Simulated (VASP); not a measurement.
# TePd (P6_3/mmc) in VASP: single point with PBEsol

Aim: the single point of TePd with PBEsol.

Program: VASP 6.6.1. These are calculated values, not measurements. Logs are shortened: lines on timing, memory, paths and dates and some standing lists are left out, and cuts for length are marked.

**1. The cell of the first run**

It takes space group P6_3/mmc (No. 194, hexagonal). Conventional cell: a = 4.157 Å, b = 4.157 Å, c = 5.618 Å, α = 90.00°, β = 90.00°, γ = 120.00°. Within 3.7 Å of Te (site symmetry -6m2) lie 6 Pd at 2.78 Å and 6 Te at 3.69 Å. Within 3.7 Å of Pd (site symmetry -3m) lie 6 Te at 2.78 Å and 2 Pd at 2.81 Å.

**2. Single point, PBEsol**

Contents of INCAR:

```
SYSTEM = TePd
PREC = Accurate
ENCUT = 500
EDIFF = 1E-6
ISMEAR = 0
SIGMA = 0.1
LREAL = .False.
LASPH = .True.
NELM = 120
ALGO = Normal
ISIF = 2
LWAVE = .False.
LCHARG = .False.
GGA = PS
NBANDS = 24
GGA_COMPAT = .False.
```

Contents of KPOINTS:

```
Automatic mesh
0
Gamma
  12 12 8
  0 0 0
```

Contents of POSCAR:

```
TePd
1.0
    4.1572262721      0.0000000000      0.0000000000
   -2.0786131361      3.6002635609      0.0000000000
    0.0000000000      0.0000000000      5.6182115279
Te Pd
2 2
Direct
    0.3333333333      0.6666666667      0.2500000000
    0.6666666667      0.3333333333      0.7500000000
    0.0000000000      0.0000000000      0.0000000000
    0.0000000000      0.0000000000      0.5000000000
```

Potentials or basis: VASP PAW PBE potentials, release 64 (Te, Pd).

Launch:

```bash
cat potpaw_PBE.64/Te/POTCAR potpaw_PBE.64/Pd/POTCAR > POTCAR
mpirun -np 1 vasp_std > vasp.out
```

OUTCAR:

```text
SYSTEM = TePd
   PREC = Accurate
   ENCUT = 500
   EDIFF = 1E-6
   ISMEAR = 0
   LREAL = .False.
   LASPH = .True.
   NELM = 120
   ISIF = 2
   GGA = PS

 ion  position               nearest neighbor table
   1  0.333  0.667  0.250-   3 2.78   4 2.78   3 2.78   4 2.78   3 2.78   4 2.78
   2  0.667  0.333  0.750-   3 2.78   4 2.78   3 2.78   4 2.78   3 2.78   4 2.78
   3  0.000  0.000  0.000-   1 2.78   2 2.78   2 2.78   1 2.78   2 2.78   1 2.78   4 2.81   4 2.81

   4  0.000  0.000  0.500-   1 2.78   2 2.78   2 2.78   1 2.78   2 2.78   1 2.78   3 2.81   3 2.81

  LATTYP: Found a hexagonal cell.
 ALAT       =     4.1572262721
 C/A-ratio  =     1.3514327006

  Lattice vectors:

 A1 = (   4.1572262721,   0.0000000000,   0.0000000000)
 A2 = (  -2.0786131361,   3.6002635609,   0.0000000000)
 A3 = (   0.0000000000,   0.0000000000,   5.6182115279)

Analysis of symmetry for initial positions (statically):
=====================================================================
 Subroutine PRICEL returns:
 Original cell was already a primitive cell.

 Routine SETGRP: Setting up the symmetry group for a
 hexagonal supercell.

 Subroutine GETGRP returns: Found 24 space group operations
 (whereof 12 operations were pure point group operations)
 out of a pool of 24 trial point group operations.

The static configuration has the point symmetry D_3d.
 The point group associated with its full space group is D_6h.

Analysis of symmetry for dynamics (positions and initial velocities):
=====================================================================
 Subroutine PRICEL returns:
 Original cell was already a primitive cell.

 Routine SETGRP: Setting up the symmetry group for a
 hexagonal supercell.

 Subroutine GETGRP returns: Found 24 space group operations
 (whereof 12 operations were pure point group operations)
 out of a pool of 24 trial point group operations.

The dynamic configuration has the point symmetry D_3d.
 The point group associated with its full space group is D_6h.

 Subroutine INISYM returns: Found 24 space group operations
 (whereof 12 operations are pure point group operations),
 and found     1 'primitive' translations

----------------------------------------------------------------------------------------

                                     Primitive cell

  volume of cell :      84.0884

  direct lattice vectors                    reciprocal lattice vectors
     4.157226272  0.000000000  0.000000000     0.240545002  0.138878721  0.000000000
    -2.078613136  3.600263561  0.000000000     0.000000000  0.277757443  0.000000000
     0.000000000  0.000000000  5.618211528     0.000000000  0.000000000  0.177992586

  length of vectors
     4.157226272  4.157226272  5.618211528     0.277757443  0.277757443  0.177992586

  position of ions in fractional coordinates (direct lattice)
     0.333333333  0.666666667  0.250000000
     0.666666667  0.333333333  0.750000000
     0.000000000  0.000000000  0.000000000
     0.000000000  0.000000000  0.500000000

  ion indices of the primitive-cell ions
   primitive index   ion index
                 1           1
                 2           2
                 3           3
                 4           4

----------------------------------------------------------------------------------------

 KPOINTS: Automatic mesh

Automatic generation of k-mesh.
 Grid dimensions read from file:
 generate k-points for:   12   12    8

 Generating k-lattice:

  Cartesian coordinates                     Fractional coordinates (reciprocal lattice)
     0.020045417  0.011573227  0.000000000     0.083333333  0.000000000  0.000000000
     0.000000000  0.023146454  0.000000000     0.000000000  0.083333333  0.000000000
     0.000000000  0.000000000  0.022249073     0.000000000  0.000000000  0.125000000

  Length of vectors
     0.023146454  0.023146454  0.022249073

  Shift w.r.t. Gamma in fractional coordinates (k-lattice)
     0.000000000  0.000000000  0.000000000

 Subroutine IBZKPT returns following result:
 ===========================================

 Found     95 irreducible k-points:

 Following reciprocal coordinates:
            Coordinates               Weight
  0.000000  0.000000  0.000000      1.000000
  0.083333 -0.000000  0.000000      6.000000
  0.166667 -0.000000  0.000000      6.000000
  0.250000  0.000000  0.000000      6.000000
  0.333333 -0.000000  0.000000      6.000000
  0.416667  0.000000  0.000000      6.000000
[... 16 lines left out ...]
  0.250000  0.000000  0.125000     12.000000
  0.333333 -0.000000  0.125000     12.000000
 [... further k-points ...]
   k-points           NKPTS =     95   k-points in BZ     NKDIM =     95   number of bands    NBANDS=     24
   number of dos      NEDOS =    301   number of ions     NIONS =      4
   total plane-waves  NPLWV =  37800
   dimension x,y,z NGX =    30 NGY =   30 NGZ =   42
   dimension x,y,z NGXF=    60 NGYF=   60 NGZF=   84
   ions per type =               2   2
   NGX,Y,Z   is equivalent  to a cutoff of  12.00, 12.00, 12.43 a.u.
   NGXF,Y,Z  is equivalent  to a cutoff of  23.99, 23.99, 24.86 a.u.
 SYSTEM =  TePd
   PREC   = accura    normal or accurate (medium, high low for compatibility)
   ISTART =      0    job   : 0-new  1-cont  2-samecut
   ICHARG =      2    charge: 1-file 2-atom 10-const
   ISPIN  =      1    spin polarized calculation?
   LNONCOLLINEAR =      F non collinear calculations
   LSORBIT =      F    spin-orbit coupling
   LASPH  =      T    aspherical Exc in radial PAW
   ENCUT  =  500.0 eV  36.75 Ry    6.06 a.u.   7.58  7.58 10.24*2*pi/ulx,y,z
   NELM   =    120;   NELMIN=  2; NELMDL= -5     # of ELM steps
   EDIFF  = 0.1E-05   stopping-criterion for ELM
   LREAL  =      F    real-space projection
   EDIFFG = 0.1E-04   stopping-criterion for IOM
   NSW    =      0    number of steps for IOM
   IBRION =     -1    ionic relax: 0-MD 1-quasi-New 2-CG
   NFREE  =      0    steps in history (QN), initial steepest desc. (CG)
   ISIF   =      2    stress and relaxation
   ISYM   =      2    0-nonsym 1-usesym 2-fastsym
   POTIM  = 0.5000    time-step for ionic-motion
   TEBEG  =    0.0;   TEEND  =   0.0 temperature during run
   PSTRESS=    0.0 pullay stress
   NELECT =      32.0000    total number of electrons
   NUPDOWN=      -1.0000    fix difference up-down
   EMIN   =  10.00;   EMAX   =-10.00  energy-range for DOS
   EFERMI =   0.00;   METHOD = LEGACY
   ISMEAR =     0;   SIGMA  =   0.10  broadening in eV -4-tet -1-fermi 0-gaus
   EFERMI_NEDOS =   21; number of points for ismear=-14 and -15
   IALGO  =     38    algorithm
   IMIX   =      4    mixing-type and parameters
     AMIX     =   0.40;   BMIX     =  1.00
     AMIX_MAG =   1.60;   BMIX_MAG =  1.00
  volume/ion in A,a.u.               =      21.02       141.86
  Fermi-wavevector in a.u.,A,eV,Ry     =   1.186350  2.241876 19.149195  1.407426
  Thomas-Fermi vector in A             =   2.322524
   LORBIT       =      0    0 simple, 1 ext, 2 COOP (PROOUT), +10 PAW based schemes
   GGA     = PS    functional components
   LHFCALC =     F    Hartree Fock is set to
   AEXX    =    0.0000 exact exchange contribution
   IVDW    =     0    specifies the selected vdW correction
   LEPSILON=     F    determine dielectric tensor
   LRPA    =     F    only Hartree local field effects (RPA)
 non-spin polarized calculation
 Gauss-broadening in eV      SIGMA  =   0.10
  energy-cutoff  :      500.00
  volume of cell :       84.09
 maximum number of plane-waves:      2163
   NGX = 15   NGY = 15   NGZ = 21

 number of electron      31.9999994 magnetization

 Free energy of the ion-electron system (eV)
  ---------------------------------------------------
  ext. energy  EPLUGINS =         0.00000000
  ---------------------------------------------------
  free energy    TOTEN  =       -20.51541958 eV

  energy without entropy =      -20.50238257  energy(sigma->0) =      -20.50890107

 E-fermi :   9.1745     XC(G=0): -11.3166

 val. band max:        9.1648603913   @ k =   0.3333   0.3333   0.1250
 cond. band min:       9.1855871815   @ k =   0.0833   0.0833   0.5000
 fundamental gap:      0.0207267902
 Fermi energy:         9.1744771468

 k-point     1 :       0.0000    0.0000    0.0000
  band No.  band energies     occupation
      1      -4.3860      2.00000
      2      -1.9243      2.00000
      3       2.5952      2.00000
      4       3.6523      2.00000
      5       3.6523      2.00000
      6       4.5968      2.00000
[... 16 lines left out ...]
     23      17.2045      0.00000
     24      17.2045      0.00000

 k-point     2 :       0.0833   -0.0000    0.0000
  band No.  band energies     occupation
      1      -4.3221      2.00000
      2      -1.9501      2.00000
      3       2.6826      2.00000
      4       3.6767      2.00000
      5       3.7177      2.00000
      6       4.5757      2.00000
[... 16 lines left out ...]
     23      16.3646      0.00000
     24      16.7012      0.00000

 k-point     3 :       0.1667   -0.0000    0.0000
  band No.  band energies     occupation
      1      -4.1358      2.00000
      2      -2.0231      2.00000
      3       2.9392      2.00000
      4       3.7414      2.00000
      5       3.8985      2.00000
      6       4.4575      2.00000
[... 16 lines left out ...]
     23      15.3824      0.00000
     24      15.8943      0.00000

 k-point     4 :       0.2500    0.0000    0.0000
  band No.  band energies     occupation
      1      -3.8447      2.00000
      2      -2.1343      2.00000
      3       3.3433      2.00000
      4       3.8196      2.00000
      5       3.9021      2.00000
      6       4.2654      2.00000
[... 16 lines left out ...]
     23      15.3932      0.00000
     24      16.4233      0.00000

 k-point     5 :       0.3333   -0.0000    0.0000
  band No.  band energies     occupation
      1      -3.4831      2.00000
      2      -2.2794      2.00000
      3       3.2385      2.00000
      4       3.8334      2.00000
      5       3.8749      2.00000
      6       4.5469      2.00000
[... 451 lines left out ...]
 k-point    22 :       0.1667   -0.0000    0.1250
  band No.  band energies     occupation
      1      -4.0781      2.00000
      2      -2.1463      2.00000
      3       3.0063      2.00000
      4       3.7936      2.00000
      5       4.0642      2.00000
      6       4.5233      2.00000
[... 16 lines left out ...]
     23      15.3286      0.00000
     24      16.0113      0.00000

 k-point    23 :       0.2500    0.0000    0.1250
  band No.  band energies     occupation
      1      -3.7931      2.00000
      2      -2.2193      2.00000
      3       3.2373      2.00000
      4       3.8679      2.00000
      5       3.9823      2.00000
      6       4.4642      2.00000
[... 16 lines left out ...]
     23      15.9075      0.00000
     24      16.5011      0.00000

 k-point    24 :       0.3333   -0.0000    0.1250
  band No.  band energies     occupation
      1      -3.4411      2.00000
      2      -2.3276      2.00000
      3       3.1871      2.00000
      4       3.6771      2.00000
      5       3.9196      2.00000
      6       4.7319      2.00000
[... 16 lines left out ...]
     23      16.3031      0.00000
     24      17.5948      0.00000

 [... further k-points ...]
[... 5 lines left out ...]
  --------------------------------------------------------------------------------------
  -------------------------------------------------------------------------------------
  Total       -0.0131469     -0.0131469     -0.0217461      0.0000000      0.0000000      0.0000000
  in kB       -0.2504950     -0.2504950     -0.4143384      0.0000000      0.0000000      0.0000000
  external PRESSURE =      -0.3051094 kB  Pullay stress =       0.0000000 kB

 VOLUME and BASIS-vectors are now :
 -----------------------------------------------------------------------------
  energy-cutoff  :      500.00
  volume of cell :       84.09
      direct lattice vectors                 reciprocal lattice vectors
     4.157226272  0.000000000  0.000000000     0.240545002  0.138878721  0.000000000
    -2.078613136  3.600263561  0.000000000     0.000000000  0.277757443  0.000000000
     0.000000000  0.000000000  5.618211528     0.000000000  0.000000000  0.177992586

 POSITION                                       TOTAL-FORCE (eV/Angst)
 -----------------------------------------------------------------------------------
     -0.00000      2.40018      1.40455         0.000000     -0.000000      0.000000
      2.07861      1.20009      4.21366        -0.000000      0.000000      0.000000
      0.00000      0.00000      0.00000        -0.000000      0.000000      0.000000
      0.00000      0.00000      2.80911        -0.000000      0.000000      0.000000
 -----------------------------------------------------------------------------------
    total drift:                               -0.000000      0.000000      0.000000

  FREE ENERGIE OF THE ION-ELECTRON SYSTEM (eV)
  ---------------------------------------------------
  free  energy   TOTEN  =       -20.5154195770 eV

  energy  without entropy=      -20.5023825715  energy(sigma->0) =      -20.50890107
```

Run time: 2.5 min. Hardware: 1 thread of Intel Xeon Platinum 8259CL at 2.50GHz (Skylake/Cascade Lake), shared host; peak memory 0.3 GiB.

What came out:

| Item | Value |
| --- | --- |
| Free energy | -20.5154 eV |
| Pressure | 0.0 GPa |
| Band gap on the k mesh | zero (bands 16 and 17 overlap by 1.34 eV) |

Caveat: the PAW data sets were made with another functional, which shifts forces and pressure a little; spin-orbit coupling is left out, which moves the levels of the heavy elements.

The gap in the log of VASP goes by the Fermi energy; the results here count the filled bands.